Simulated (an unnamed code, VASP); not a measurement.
**AlRu: VASP beside the unnamed code**

Wanted: the spread between two codes on one cell, functional and k mesh. The cell is taken from a series of runs on this material, whose earlier steps may have relaxed, scaled, displaced or heated it; both programs get it as it stands.

Main program and level: unnamed code; plane waves, with VASP 6.6.1 beside it; PBEsol.

## (1) Starting point

It takes space group P4/mmm (No. 123, tetragonal). The conventional cell has a = 2.887 Å, b = 2.887 Å, c = 3.070 Å, α = 90.00°, β = 90.00°, γ = 90.00°. Nearest to Al lie 8 Ru at 2.55 Å. Nearest to Ru lie 8 Al at 2.55 Å. Farther neighbours are not listed.

## (2) the unnamed code: zone-centre phonons, PBEsol

The unnamed code runs on its PAW soft_1 files.

Second derivatives magnify differences that forces hide, and they need a tight electronic threshold.

Contents of input.yaml:

```yaml
crystal:
  lattice:
    - [2.8867262543, 0.0, 0.0]
    - [0.0, 2.8867262543, 0.0]
    - [0.0, 0.0, 3.0702767877]
  atoms:
    - { symbol: Al, position: [0.0, 0.0, 0.0] }
    - { symbol: Ru, position: [0.5, 0.5, 0.5] }
kpoints:
  mp_grid: { grid: [16, 16, 16] }
hamiltonian:
  xc: pbesol
  pseudopotentials: { kind: paw, paw: { folder: soft_1 }, xc_functional: pbe }
scf:
  occupations: { method: methfessel_paxton, width: 0.2 }
output:
  eigenvalues: true
phonons:
  method: dfpt
```

Launch:

```console
$ dft run input.yaml --threads 4 --pin off --max-ram 10240MiB --backend cpu --events-out ev --progress --plain --runs-dir out
```

Numbers of over 12 decimals in the logs are rounded to 6 here.

Log:

```text
zone centre: on kpoints.mp_grid the ground state, and the responses unless they are solved on pairs of k-points, stand on 729 of the mesh's 4096 k-points, reduced under 8 symmetry operations, with k and −k counted as one. Each operation leaves every solved displacement unchanged or reverses it
Engine: dft, aarch64-unknown-linux-gnu
Pseudopotentials: kind: paw
Pseudopotential: Al, paw, valence charge 3, recommended cutoff 420 eV (normal), soft_1/Al.paw
Pseudopotential: Ru, paw, valence charge 16, recommended cutoff 420 eV (normal), soft_1/Ru.paw
Functional definition: PBEsol
  exchange = pbesol_x
  correlation = pbesol_c
Crystal: 2 atoms, lattice volume = 25.585 Å³
Basis set: ecut = 420 eV, 487 PW (Γ), exchange–correlation on 40×40×48 points (8 copies of the dense FFT grid, shifted against one another)
Bands: 14, of which v1, the nominal top of the filled ones, is band 10 counted from 1 (9 counted from 0)
Symmetry: 16 space group operations
k-points: 729 of 4096 (irreducible under 8 space group operations)
Non-local potential: Al, projectors of the file, l = 0: 2, l = 1: 2, l = 2: 1
Non-local potential: Ru, projectors of the file, l = 0: 3, l = 1: 2, l = 2: 2, l = 3: 1
PAW form: soft (Blöchl's): semilocal exchange-correlation on the pseudo side does not see the compensation charge
PAW frozen core: Al, regenerated for the run's functional, and the local potential with it (the file was generated under x = pbe(κ = 0.804, μ = 0.219515), c = pbe(β = 0.066725))
PAW frozen core: Ru, regenerated for the run's functional, and the local potential with it (the file was generated under x = pbe(κ = 0.804, μ = 0.219515), c = pbe(β = 0.066725))
PAW one-centre angular grid: Al, 110 points (default); XC on 64 Gauss nodes
PAW one-centre angular grid: Ru, 590 points (default); XC on 64 Gauss nodes
Initial density: superposition of atomic densities (chi_scale 0.1, normalization cell, long waves kept (reshape's long-wave potential 0.00 eV rms))
Initial wavefunctions: pseudopotential atomic-orbital guess
Functional: x = pbesol(κ = 0.804, μ = 0.123457), c = pbesol(β = 0.046)
SCF iter   1: F=—  HF=-6343.324942 eV  |F-HF|=—  |Δ(HF+E_count)|=         —  Δρ=1.18e-1  dr2=4.16e0  ethr=3.10e-3  ⟨swp⟩=4.9  Hψ=49475  notcnv=0
preconditioner: auto → none  [metal: Δε(μ)=0.002 eV  Ē_g=9.131 eV  σ=0.200 eV  W_gap=0.01  n_scr=6 (ndim 8)  ℏωp=24.3 eV  f_vac=0.000  D(μ)=1.37/eV (n_scr^D=18)  sad-step TF]
SCF iter   2: F=—  HF=-6342.663029 eV  |F-HF|=—  |Δ(HF+E_count)|=   6.62e-1  S|Δr|=    0.00e0  Δρ=7.01e-2  dr2=1.54e0  ethr=3.10e-3  ⟨swp⟩=2.9  Hψ=23413  notcnv=0  defer=58
SCF iter   3: F=—  HF=-6342.296653 eV  |F-HF|=—  |Δ(HF+E_count)|=   3.66e-1  S|Δr|=    0.00e0  Δρ=3.99e-3  dr2=3.95e-3  ethr=3.10e-3  ⟨swp⟩=2.1  Hψ=17143  notcnv=0  defer=58
SCF iter   4: F=—  HF=-6342.296090 eV  |F-HF|=—  |Δ(HF+E_count)|=   5.62e-4  S|Δr|=    0.00e0  Δρ=7.43e-4  dr2=8.32e-5  ethr=2.08e-5  ⟨swp⟩=1.6  Hψ=17719  notcnv=0  defer=58
SCF iter   5: F=—  HF=-6342.296079 eV  |F-HF|=—  |Δ(HF+E_count)|=   1.16e-5  S|Δr|=    0.00e0  Δρ=3.18e-4  dr2=1.97e-5  ethr=4.38e-7  ⟨swp⟩=2.3  Hψ=16296  notcnv=0  defer=58
SCF iter   6: F=—  HF=-6342.296073 eV  |F-HF|=—  |Δ(HF+E_count)|=   6.11e-6  S|Δr|=    0.00e0  Δρ=8.82e-5  dr2=1.60e-6  ethr=1.04e-7  ⟨swp⟩=2.0  Hψ=15134  notcnv=0  defer=58
SCF iter   7: F=—  HF=-6342.296069 eV  |F-HF|=—  |Δ(HF+E_count)|=   3.52e-6  S|Δr|=    0.00e0  Δρ=1.36e-5  dr2=3.19e-8  ethr=8.41e-9  ⟨swp⟩=2.4  Hψ=16438  notcnv=0  defer=58
SCF iter   8: F=—  HF=-6342.296069 eV  |F-HF|=—  |Δ(HF+E_count)|=   1.01e-8  S|Δr|=    0.00e0  Δρ=9.93e-7  dr2=2.41e-10  ethr=1.68e-10  ⟨swp⟩=2.3  Hψ=16472  notcnv=0  defer=58
SCF iter   9: F=-6342.296069 eV  HF=-6342.296069 eV  |F-HF|=0.00e0  |Δ(HF+E_count)|=  8.00e-11  S|Δr|=    0.00e0  Δρ=8.53e-8  dr2=9.10e-13  ethr=1.00e-12  ⟨swp⟩=5.6  Hψ=40317  notcnv=0
SCF 1 converged in 9 iterations: F = -6342.296069 eV  dr2 = 9.10e-13
  greatest PAW one-centre occupation: 1.000 electrons in one spin orbital (limit 2), on the Ru atom at site 1 (counted from 0), in its partial waves of l = 0
DFPT response loops at Γ: preconditioner auto → Kerker (q_TF=auto, 2.596 Å⁻¹) (partly filled bands, converged f_vac=0.000); β = 1.00, the filter's whole step (`scf.mixing.beta` (0.50) is not read by the response loops under this deck's `scf.mixing.preconditioner`; to damp them name `kerker` or `kerker_dos`, under which they read `scf.mixing.beta`, and type it under 1.00, their step now; both keys bind the ground state too); Broyden in place of MSR1
SCF converged after 9 iterations
Stability not checked: this state was not tested for a lower state beside it, because cold or Methfessel-Paxton smearing, or corrected tetrahedra, fill the levels in a way that the test cannot read (fill_not_monotonic; see scf.lower_state_search)
Free energy (F): -6342.296069 eV
Harris-Foulkes:  -6342.296069 eV  (|F-HF|=0.00e0)
Internal energy: -6342.294924 eV  (E = F + TS)
E sigma→0 (E₀):  -6342.295783 eV
Entropy (-TS):   -0.001145 eV (-0.573 meV/atom)
Fermi energy:    16.813858 eV
--- Per-component energies (eV) ---
  E_band       = -108.365518
  E_kinetic    = 490.521747
  E_local      = -1772.231584  (includes V_loc(G=0)·N_el)
  E_nonlocal   = 427.799180
  E_hartree    = 643.065647
  E_xc         = -209.197941
  E_vxc        = -247.362239  (∫ρ·V_xc dr)
  E_paw        = -3898.832095  (= ΣΔE_a)
  E_vpaw       = -293.224553  (= ΣTr[D̂ρ^β])
  E_aug_tail   = 0.000663  (compensation charges beyond the density's cutoff)
  E_ewald      = -2023.692977
  E_core_change = 0.272436  (= ΣΔE_core)
  E_smearing   = -0.001145  (= −TS)
  E_closure    = -0.000000  (closes the sum)
  Σ components = -6342.296069   (vs F -6342.296069, Δ=0.00e0)
--- Band table (eV; the first three rows and the last of 729) ---
  k-point 0: bands = [... 6 lower, 12.9442, 16.8789, 16.8789, 17.2706, 21.8291, 23.7212, 23.7212, 27.8362]
  k-point 1: bands = [... 6 lower, 12.9670, 16.8026, 16.8026, 17.2778, 21.5418, 23.8606, 23.8606, 27.6456]
  k-point 2: bands = [... 6 lower, 13.0332, 16.5977, 16.5977, 17.2983, 20.8527, 24.2537, 24.2537, 27.1462]
  k-point 728: bands = [... 6 lower, 11.9410, 18.2790, 18.7870, 19.6794, 20.7247, 21.1418, 21.1418, 25.4465]
--- Phonons (Γ-DFPT): 4 representative perturbations + reference, on 729 of 4096 k-points (Σ response iterations 12) ---
  k mesh reduced under 8 symmetry operations, with k and −k counted as one. Each operation leaves every solved displacement unchanged or reverses it
  ASR residual: 8.679e-5 → 0.000e0 eV/Å²; symmetrization residual: 3.011e-6 eV/Å²
  ASR residual per site (eV/Å²): 7.96e-6 8.68e-5
  Γ frequencies (cm⁻¹): 0.00 0.00 0.00 332.72 332.72 348.91
  non-analytic LO–TO correction: not included (Born effective charges unavailable; polar crystals: no LO–TO splitting at Γ)
```

It took 25 s on 4 threads of Arm Neoverse V1, shared host; peak memory 0.94 GiB.

[end of part 1 of 2]

[Lines on the potential files, build, host, timing and source positions are cut from VASP's logs without a mark.]

[Logs are printed without paths, hosts, clocks, repeated set-up lines and the standing remarks that a program may print on its own settings, such as how far it seeks lower states.]

[Hosts, paths, dates, database ids (printed as entryN), source tags and the programs' standing remarks are cut or masked in the printed files.]

[VASP runs that did not converge can be left out without a line of their own.]
